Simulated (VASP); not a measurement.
# SbRuSe (P2_1/c) in VASP: a series of runs

One crystal, SbRuSe, is run at these levels: LDA; tasks: relaxation of cell and atoms.

All numbers are computed with VASP 6.6.1; they aren't measurements. Logs are shortened: lines on timing, memory, paths and dates and some standing lists are left out, and cuts for length are marked.

**1. The crystal as given**

It takes space group P2_1/c (No. 14, monoclinic). The conventional cell has a = 6.433 Å, b = 6.369 Å, c = 6.473 Å, α = 90.00°, β = 113.03°, γ = 90.00°. Sb (site symmetry 1) is surrounded by 3 Ru at 2.65 to 2.69 Å and 1 Se at 2.76 Å. Ru (site symmetry 1) has 3 Se at 2.46 to 2.50 Å and 3 Sb at 2.65 to 2.69 Å as nearest neighbours. Se (site symmetry 1) has 3 Ru at 2.46 to 2.50 Å and 1 Sb at 2.76 Å as nearest neighbours.

The cell comes from a database or a generator and needn't be the stable form of this composition.

**2. Relaxation of cell and atoms, LDA**

Contents of INCAR:

```
PREC = Accurate
ENCUT = 600
EDIFF = 1E-6
ISMEAR = 0
SIGMA = 0.03
LREAL = False
LASPH = True
NELM = 80
ALGO = Normal
ISIF = 3
LWAVE = False
LCHARG = False
IBRION = 2
NSW = 90
EDIFFG = -0.01
KPAR = 4
```

Contents of KPOINTS:

```
regular mesh
0
Gamma
  6 4 6
```

Contents of POSCAR:

```
SbRuSe
1.0
    6.4334227716      0.0000000000      0.0000000000
    0.0000000000      6.3689950000      0.0000000000
   -2.5318387558      0.0000000000      5.9567978597
Sb Ru Se
4 4 4
Direct
    0.1444840000      0.3652590000      0.3767130000
    0.8555160000      0.8652590000      0.1232870000
    0.8555160000      0.6347410000      0.6232870000
    0.1444840000      0.1347410000      0.8767130000
    0.2873840000      0.9953800000      0.2999730000
    0.7126160000      0.4953800000      0.2000270000
    0.7126160000      0.0046200000      0.7000270000
    0.2873840000      0.5046200000      0.7999730000
    0.3488010000      0.6349020000      0.1806140000
    0.6511990000      0.1349020000      0.3193860000
    0.6511990000      0.3650980000      0.8193860000
    0.3488010000      0.8650980000      0.6806140000
```

Potentials or basis: VASP PAW LDA potentials, release 64 (Sb, Ru_pv, Se).

The run is started by

```
$ cat potpaw_LDA.64/Sb/POTCAR potpaw_LDA.64/Ru_pv/POTCAR potpaw_LDA.64/Se/POTCAR > POTCAR
$ mpirun -np 4 vasp_std > vasp.out
```

OUTCAR:

```text
PREC = Accurate
   ENCUT = 600
   EDIFF = 1E-6
   ISMEAR = 0
   LREAL = False
   LASPH = True
   NELM = 80
   ISIF = 3
   IBRION = 2
   NSW = 90
   EDIFFG = -0.01

 ion  position               nearest neighbor table
   1  0.144  0.365  0.377-   5 2.65   8 2.68   6 2.69   9 2.76   3 3.36   4 3.55   4 3.55   2 3.73
                             2 3.73
   2  0.856  0.865  0.123-   6 2.65   7 2.68   5 2.69  10 2.76   4 3.36   3 3.55   3 3.55   1 3.73
                             1 3.73
   3  0.856  0.635  0.623-   7 2.65   6 2.68   8 2.69  11 2.76   1 3.36   2 3.55   2 3.55   4 3.73
                             4 3.73
   4  0.144  0.135  0.877-   8 2.65   5 2.68   7 2.69  12 2.76   2 3.36   1 3.55   1 3.55   3 3.73
                             3 3.73
   5  0.287  0.995  0.300-  10 2.46  12 2.48   9 2.50   1 2.65   4 2.68   2 2.69   7 2.94
   6  0.713  0.495  0.200-   9 2.46  11 2.48  10 2.50   2 2.65   3 2.68   1 2.69   8 2.94
   7  0.713  0.005  0.700-  12 2.46  10 2.48  11 2.50   3 2.65   2 2.68   4 2.69   5 2.94
   8  0.287  0.505  0.800-  11 2.46   9 2.48  12 2.50   4 2.65   1 2.68   3 2.69   6 2.94
   9  0.349  0.635  0.181-   6 2.46   8 2.48   5 2.50   1 2.76
  10  0.651  0.135  0.319-   5 2.46   7 2.48   6 2.50   2 2.76
  11  0.651  0.365  0.819-   8 2.46   6 2.48   7 2.50   3 2.76
  12  0.349  0.865  0.681-   7 2.46   5 2.48   8 2.50   4 2.76

  LATTYP: Found a simple monoclinic cell.
 ALAT       =     6.4334227716
 B/A-ratio  =     0.9899854597
 C/A-ratio  =     1.0060788028
 COS(beta)  =    -0.3911667688

  Lattice vectors:

 A1 = (   6.4334227716,   0.0000000000,   0.0000000000)
 A2 = (   0.0000000000,   6.3689950000,   0.0000000000)
 A3 = (  -2.5318387558,   0.0000000000,   5.9567978597)

Analysis of symmetry for initial positions (statically):
=====================================================================
 Subroutine PRICEL returns:
 Original cell was already a primitive cell.

 Routine SETGRP: Setting up the symmetry group for a
 simple monoclinic supercell.

 Subroutine GETGRP returns: Found  4 space group operations
 (whereof  2 operations were pure point group operations)
 out of a pool of  4 trial point group operations.

The static configuration has the point symmetry S_2 .
 The point group associated with its full space group is C_2h.

Analysis of symmetry for dynamics (positions and initial velocities):
=====================================================================
 Subroutine PRICEL returns:
 Original cell was already a primitive cell.

 Routine SETGRP: Setting up the symmetry group for a
 simple monoclinic supercell.

 Subroutine GETGRP returns: Found  4 space group operations
 (whereof  2 operations were pure point group operations)
 out of a pool of  4 trial point group operations.

The dynamic configuration has the point symmetry S_2 .
 The point group associated with its full space group is C_2h.

 Subroutine INISYM returns: Found  4 space group operations
 (whereof  2 operations are pure point group operations),
 and found     1 'primitive' translations

----------------------------------------------------------------------------------------

                                     Primitive cell

  volume of cell :     244.0764

  direct lattice vectors                    reciprocal lattice vectors
     6.433422772  0.000000000  0.000000000     0.155438254  0.000000000  0.066066468
     0.000000000  6.368995000  0.000000000     0.000000000  0.157010643  0.000000000
    -2.531838756  0.000000000  5.956797860     0.000000000  0.000000000  0.167875430

  length of vectors
     6.433422772  6.368995000  6.472530280     0.168895911  0.157010643  0.167875430

  position of ions in fractional coordinates (direct lattice)
     0.144484000  0.365259000  0.376713000
     0.855516000  0.865259000  0.123287000
     0.855516000  0.634741000  0.623287000
     0.144484000  0.134741000  0.876713000
     0.287384000  0.995380000  0.299973000
     0.712616000  0.495380000  0.200027000
     0.712616000  0.004620000  0.700027000
     0.287384000  0.504620000  0.799973000
     0.348801000  0.634902000  0.180614000
     0.651199000  0.134902000  0.319386000
     0.651199000  0.365098000  0.819386000
     0.348801000  0.865098000  0.680614000

  ion indices of the primitive-cell ions
   primitive index   ion index
                 1           1
                 2           2
                 3           3
                 4           4
[... 31 lines left out ...]
 ===========================================

 Found     60 irreducible k-points:

 Following reciprocal coordinates:
            Coordinates               Weight
  0.000000  0.000000  0.000000      1.000000
  0.166667  0.000000 -0.000000      2.000000
  0.333333  0.000000  0.000000      2.000000
  0.500000  0.000000  0.000000      1.000000
  0.000000  0.250000  0.000000      2.000000
  0.166667  0.250000 -0.000000      4.000000
[... 16 lines left out ...]
 -0.333333  0.250000  0.166667      4.000000
 -0.166667  0.250000  0.166667      4.000000
 [... further k-points ...]
   k-points           NKPTS =     60   k-points in BZ     NKDIM =     60   number of bands    NBANDS=     60
   number of dos      NEDOS =    301   number of ions     NIONS =     12
   total plane-waves  NPLWV = 157464
   dimension x,y,z NGX =    54 NGY =   54 NGZ =   54
   dimension x,y,z NGXF=   108 NGYF=  108 NGZF=  108
   ions per type =               4   4   4
   NGX,Y,Z   is equivalent  to a cutoff of  13.95, 14.10, 13.87 a.u.
   NGXF,Y,Z  is equivalent  to a cutoff of  27.91, 28.19, 27.74 a.u.
 SYSTEM =  unknown system
   PREC   = accura    normal or accurate (medium, high low for compatibility)
   ISTART =      0    job   : 0-new  1-cont  2-samecut
   ICHARG =      2    charge: 1-file 2-atom 10-const
   ISPIN  =      1    spin polarized calculation?
   LNONCOLLINEAR =      F non collinear calculations
   LSORBIT =      F    spin-orbit coupling
   LASPH  =      T    aspherical Exc in radial PAW
   ENCUT  =  600.0 eV  44.10 Ry    6.64 a.u.  12.85 12.72 12.93*2*pi/ulx,y,z
   NELM   =     80;   NELMIN=  2; NELMDL= -5     # of ELM steps
   EDIFF  = 0.1E-05   stopping-criterion for ELM
   LREAL  =      F    real-space projection
   EDIFFG = -.1E-01   stopping-criterion for IOM
   NSW    =     90    number of steps for IOM
   IBRION =      2    ionic relax: 0-MD 1-quasi-New 2-CG
   NFREE  =      1    steps in history (QN), initial steepest desc. (CG)
   ISIF   =      3    stress and relaxation
   ISYM   =      2    0-nonsym 1-usesym 2-fastsym
   POTIM  = 0.5000    time-step for ionic-motion
   TEBEG  =    0.0;   TEEND  =   0.0 temperature during run
   PSTRESS=    0.0 pullay stress
   NELECT =     100.0000    total number of electrons
   NUPDOWN=      -1.0000    fix difference up-down
   EMIN   =  10.00;   EMAX   =-10.00  energy-range for DOS
   EFERMI =   0.00;   METHOD = LEGACY
   ISMEAR =     0;   SIGMA  =   0.03  broadening in eV -4-tet -1-fermi 0-gaus
   EFERMI_NEDOS =   21; number of points for ismear=-14 and -15
   IALGO  =     38    algorithm
   IMIX   =      4    mixing-type and parameters
     AMIX     =   0.40;   BMIX     =  1.00
     AMIX_MAG =   1.60;   BMIX_MAG =  1.00
  volume/ion in A,a.u.               =      20.34       137.26
  Fermi-wavevector in a.u.,A,eV,Ry     =   1.215905  2.297727 20.115184  1.478424
  Thomas-Fermi vector in A             =   2.351276
   LORBIT       =      0    0 simple, 1 ext, 2 COOP (PROOUT), +10 PAW based schemes
   GGA     = CA    functional components
   LHFCALC =     F    Hartree Fock is set to
   AEXX    =    0.0000 exact exchange contribution
   IVDW    =     0    specifies the selected vdW correction
   LEPSILON=     F    determine dielectric tensor
   LRPA    =     F    only Hartree local field effects (RPA)
 conjugate gradient relaxation of ions
 non-spin polarized calculation
 Gauss-broadening in eV      SIGMA  =   0.03
  energy-cutoff  :      600.00
  volume of cell :      244.08
 maximum number of plane-waves:      8179
 NGX is ok and might be reduce to    54
   NGX = 25   NGY = 25   NGZ = 25

--------------------------------------- Ionic step        1  -------------------------------------------

 number of electron     100.0000010 magnetization

 Free energy of the ion-electron system (eV)
  ---------------------------------------------------
  ext. energy  EPLUGINS =         0.00000000
  ---------------------------------------------------
  free energy    TOTEN  =       -83.78775583 eV

  energy without entropy =      -83.78775583  energy(sigma->0) =      -83.78775583

------------------------ aborting loop because EDIFF is reached ----------------------------------------

  FORCE on cell =-STRESS in cart. coord.  units (eV):
  Direction    XX          YY          ZZ          XY          YZ          ZX
  --------------------------------------------------------------------------------------
  -------------------------------------------------------------------------------------
  Total      -11.5627959    -11.7061450    -11.5448221      0.0000000      0.0000000     -0.0170016
  in kB      -75.9010144    -76.8419927    -75.7830300      0.0000000      0.0000000     -0.1116025
  external PRESSURE =     -76.1753457 kB  Pullay stress =       0.0000000 kB
[... 33 lines left out ...]
--------------------------------------- Ionic step        2  -------------------------------------------

 number of electron     100.0000007 magnetization

 E-fermi :  10.0555     XC(G=0): -11.9671

 val. band max:        9.9284561510   @ k =   0.5000   0.0000   0.1667
 cond. band min:      10.9693434205   @ k =   0.0000   0.0000   0.0000
 fundamental gap:      1.0408872695
 Fermi energy:        10.0554935061

 k-point     1 :       0.0000    0.0000    0.0000
  band No.  band energies     occupation
      1     -32.3908      2.00000
      2     -32.3896      2.00000
      3     -32.3487      2.00000
      4     -32.3456      2.00000
      5     -32.3119      2.00000
      6     -32.3108      2.00000
[... 1588 lines left out ...]
  FREE ENERGIE OF THE ION-ELECTRON SYSTEM (eV)
  ---------------------------------------------------
  free  energy   TOTEN  =       -84.1316649636 eV

  energy  without entropy=      -84.1316649636  energy(sigma->0) =      -84.13166496

[... ionic steps 4 to 11 ...]

--------------------------------------- Ionic step       12  -------------------------------------------

 number of electron      99.9999996 magnetization

------------------------ aborting loop because EDIFF is reached ----------------------------------------
[... 87 lines left out ...]
--------------------------------------- Ionic step       14  -------------------------------------------

 number of electron      99.9999997 magnetization

 Free energy of the ion-electron system (eV)
  ---------------------------------------------------
  ext. energy  EPLUGINS =         0.00000000
  ---------------------------------------------------
  free energy    TOTEN  =       -84.13774959 eV

  energy without entropy =      -84.13774959  energy(sigma->0) =      -84.13774959

 E-fermi :   8.8797     XC(G=0): -11.5498

 val. band max:        8.6676518587   @ k =   0.5000   0.0000   0.1667
 cond. band min:       9.5498986471   @ k =   0.5000   0.5000   0.5000
 fundamental gap:      0.8822467884
 Fermi energy:         8.8796602184

 k-point     1 :       0.0000    0.0000    0.0000
  band No.  band energies     occupation
      1     -33.4950      2.00000
      2     -33.4938      2.00000
      3     -33.4776      2.00000
      4     -33.4756      2.00000
      5     -33.4515      2.00000
      6     -33.4504      2.00000
[... 1542 lines left out ...]
  FREE ENERGIE OF THE ION-ELECTRON SYSTEM (eV)
  ---------------------------------------------------
  free  energy   TOTEN  =       -84.1377495859 eV

  energy  without entropy=      -84.1377495859  energy(sigma->0) =      -84.13774959

 reached required accuracy - stopping structural energy minimisation
```

Wall time 21 min (4 MPI ranks of Intel Xeon 6975P-C (Granite Rapids), shared host); peak memory 0.96 GiB.

Results:

| Item | Value |
| --- | --- |
| Free energy | -84.1377 eV |
| Relaxed volume | 19.20 Å³/atom |
| Relaxed cell | a = 6.316 Å, b = 6.250 Å, c = 6.353 Å, α = 90.00°, β = 113.27°, γ = 90.00° |
| Space group after relaxing (to 0.05 Å) | P2_1/c (No. 14) |
| Energy gained by relaxing | 29.2 meV/atom |
| Ionic steps | 14 |
| Pressure after relaxing | 0.0 GPa |
| Largest force after relaxing | 0.008 eV/Å |
| Band gap on the k mesh | 0.88 eV, indirect (least direct gap 1.08 eV) |

Forces in eV/Å, atoms in the order of the input:
```
Sb  -0.006 -0.002  0.005
Sb   0.006 -0.002 -0.005
Sb   0.006  0.002 -0.005
Sb  -0.006  0.002  0.005
Ru   0.005  0.001  0.003
Ru  -0.005  0.001 -0.003
Ru  -0.005 -0.001 -0.003
Ru   0.005 -0.001  0.003
Se   0.003 -0.007 -0.002
Se  -0.003 -0.007  0.002
Se  -0.003  0.007  0.002
Se   0.003  0.007 -0.002
```

Step by step:
```
step  energy change (eV)  largest force (eV/Å)  pressure (GPa)  volume (Å³)
   1              0.0000                0.2666           -7.62       244.08
   2              0.5608                0.8209           16.32       211.48
   3             -0.3439                0.1401           -0.21       230.85
   4             -0.3441                0.1403           -0.03       230.58
   5             -0.3440                0.1408            0.14       230.31
   6             -0.3488                0.0476            0.17       230.14
   7             -0.3490                0.0450            0.17       230.08
   8             -0.3494                0.0230           -0.26       230.70
   9             -0.3495                0.0296           -0.12       230.49
  10             -0.3498                0.0188           -0.01       230.32
  11             -0.3498                0.0204            0.00       230.30
  12             -0.3499                0.0105            0.03       230.26
  13             -0.3499                0.0111            0.03       230.25
  14             -0.3500                0.0079           -0.04       230.35
```

Final structure:
```
Sb Ru Se
1.0
     6.31563    0.00000   -0.01301
     0.00000    6.24980    0.00000
    -2.49753    0.00000    5.84102
Sb Ru Se
4 4 4
Direct
  0.14495 0.36395 0.37683
  0.85505 0.86395 0.12317
  0.85505 0.63605 0.62317
  0.14495 0.13605 0.87683
  0.28831 0.99366 0.30024
  0.71169 0.49366 0.19976
  0.71169 0.00634 0.69976
  0.28831 0.50634 0.80024
  0.34908 0.63512 0.18112
  0.65092 0.13512 0.31888
  0.65092 0.36488 0.81888
  0.34908 0.86488 0.68112
```

Levels at points of the mesh, in eV from the valence-band top:
| k point | band 46 | band 47 | band 48 | band 49 | band 50 | band 51 | band 52 | band 53 | band 54 | band 55 |
| --- | --- | --- | --- | --- | --- | --- | --- | --- | --- | --- |
| (0.00, 0.00, 0.00) | -1.10 | -0.81 | -0.65 | -0.48 | -0.42 | 0.95 | 1.54 | 1.72 | 1.78 | 1.85 |
| (0.50, 0.00, 0.00) | -1.00 | -0.98 | -0.86 | -0.09 | -0.03 | 1.06 | 1.48 | 1.56 | 1.62 | 2.25 |
| (0.00, 0.50, 0.00) | -0.90 | -0.59 | -0.59 | -0.21 | -0.21 | 1.24 | 1.24 | 1.66 | 1.66 | 2.43 |
| (0.50, 0.50, 0.00) | -1.18 | -0.79 | -0.79 | -0.30 | -0.30 | 1.21 | 1.21 | 1.39 | 1.39 | 1.71 |
| (0.00, 0.00, 0.50) | -1.11 | -1.06 | -1.06 | -0.30 | -0.30 | 1.16 | 1.16 | 1.67 | 1.67 | 2.33 |
| (0.50, 0.00, 0.50) | -0.94 | -0.67 | -0.67 | -0.34 | -0.34 | 1.82 | 1.82 | 2.18 | 2.18 | 2.21 |
| (0.00, 0.50, 0.50) | -1.03 | -0.99 | -0.99 | -0.08 | -0.08 | 1.27 | 1.27 | 1.59 | 1.59 | 1.81 |
| (0.50, 0.50, 0.50) | -0.95 | -0.41 | -0.41 | -0.20 | -0.20 | 0.88 | 0.88 | 1.68 | 1.68 | 1.77 |

Caveat: spin-orbit coupling is left out, which moves the levels of the heavy elements.

**3. Relaxation of cell and atoms, LDA**

This run uses another cell than the first one, of 19.20 Å³/atom, 0.944 times its volume.

Changes to INCAR since step 2:

```diff
@@ -2,3 +2,3 @@
 ENCUT = 600
-EDIFF = 1E-6
+EDIFF = 1E-7
 ISMEAR = 0
@@ -14,3 +14,3 @@
 NSW = 90
-EDIFFG = -0.01
+EDIFFG = -0.005
 KPAR = 4
```

KPOINTS is that of step 2.

Contents of POSCAR:

```
SbRuSe                                  
1.0
    6.3156252168      0.0000000000     -0.0130111953
    0.0000000000      6.2497991338      0.0000000000
   -2.4975327041      0.0000000000      5.8410237692
  Sb              Ru              Se            
     4     4     4
Direct
     0.1449491024211087    0.3639455173913173    0.3768292960930031
     0.8550508975788911    0.8639455173913175    0.1231707039069968
     0.8550508975788911    0.6360544826086825    0.6231707039069968
     0.1449491024211087    0.1360544826086827    0.8768292960930032
     0.2883125393546569    0.9936569716327293    0.3002372673535053
     0.7116874606453429    0.4936569716327293    0.1997627326464947
     0.7116874606453429    0.0063430283672707    0.6997627326464946
     0.2883125393546569    0.5063430283672707    0.8002372673535054
     0.3490813137857582    0.6351167564199232    0.1811177415954690
     0.6509186862142419    0.1351167564199230    0.3188822584045310
     0.6509186862142419    0.3648832435800770    0.8188822584045310
     0.3490813137857582    0.8648832435800768    0.6811177415954690
```

Potentials or basis: VASP PAW LDA potentials, release 64 (Sb, Ru_pv, Se).

The run is started by

```
$ cat potpaw_LDA.64/Sb/POTCAR potpaw_LDA.64/Ru_pv/POTCAR potpaw_LDA.64/Se/POTCAR > POTCAR
$ mpirun -np 4 vasp_std > vasp.out
```

Wall time 6.5 min (4 MPI ranks of Intel Xeon 6975P-C (Granite Rapids), shared host); peak memory 0.89 GiB.

Results (log left out):

```yaml
Free_energy: -84.1342 eV
Relaxed_volume: 19.19 Å³/atom
Relaxed_cell: a = 6.315 Å, b = 6.249 Å, c = 6.352 Å, α = 90.00°, β = 113.27°, γ = 90.00°
Space_group_after_relaxing_to_0.05_Å: P2_1/c (No. 14)
Energy_gained_by_relaxing: 0.0 meV/atom
Ionic_steps: 5
Pressure_after_relaxing: 0.0 GPa
Largest_force_after_relaxing: 0.004 eV/Å
Band_gap_on_the_k_mesh: 0.88 eV, indirect (least direct gap 1.08 eV)
```

Forces on the atoms (eV/Å):
```
Sb  -0.003 -0.002  0.002
Sb   0.003 -0.002 -0.002
Sb   0.003  0.002 -0.002
Sb  -0.003  0.002  0.002
Ru  -0.001 -0.001  0.000
Ru   0.001 -0.001  0.000
Ru   0.001  0.001  0.000
Ru  -0.001  0.001  0.000
Se  -0.002 -0.002  0.002
Se   0.002 -0.002 -0.002
Se   0.002  0.002 -0.002
Se  -0.002  0.002  0.002
```

Final structure:
```
Sb Ru Se
1.0
     6.31511    0.00000   -0.01303
     0.00000    6.24938    0.00000
    -2.49735    0.00000    5.84026
Sb Ru Se
4 4 4
Direct
  0.14491 0.36392 0.37688
  0.85509 0.86392 0.12312
  0.85509 0.63608 0.62312
  0.14491 0.13608 0.87688
  0.28836 0.99365 0.30027
  0.71164 0.49365 0.19973
  0.71164 0.00635 0.69973
  0.28836 0.50635 0.80027
  0.34909 0.63506 0.18112
  0.65091 0.13506 0.31888
  0.65091 0.36494 0.81888
  0.34909 0.86494 0.68112
```

Levels at points of the mesh, in eV from the valence-band top:
| k point | band 48 | band 49 | band 50 | band 51 | band 52 | band 53 |
| --- | --- | --- | --- | --- | --- | --- |
| (0.00, 0.00, 0.00) | -0.65 | -0.48 | -0.42 | 0.96 | 1.54 | 1.72 |
| (0.50, 0.00, 0.00) | -0.86 | -0.09 | -0.03 | 1.06 | 1.47 | 1.56 |
| (0.00, 0.50, 0.00) | -0.59 | -0.21 | -0.21 | 1.24 | 1.24 | 1.66 |
| (0.50, 0.50, 0.00) | -0.79 | -0.30 | -0.30 | 1.21 | 1.21 | 1.39 |
| (0.00, 0.00, 0.50) | -1.06 | -0.30 | -0.30 | 1.16 | 1.16 | 1.67 |
| (0.50, 0.00, 0.50) | -0.67 | -0.34 | -0.34 | 1.82 | 1.82 | 2.18 |
| (0.00, 0.50, 0.50) | -0.99 | -0.08 | -0.08 | 1.27 | 1.27 | 1.59 |
| (0.50, 0.50, 0.50) | -0.41 | -0.20 | -0.20 | 0.88 | 0.88 | 1.68 |

Caveat: spin-orbit coupling is left out, which moves the levels of the heavy elements. As with any semilocal functional, this LDA gap is likely too small.
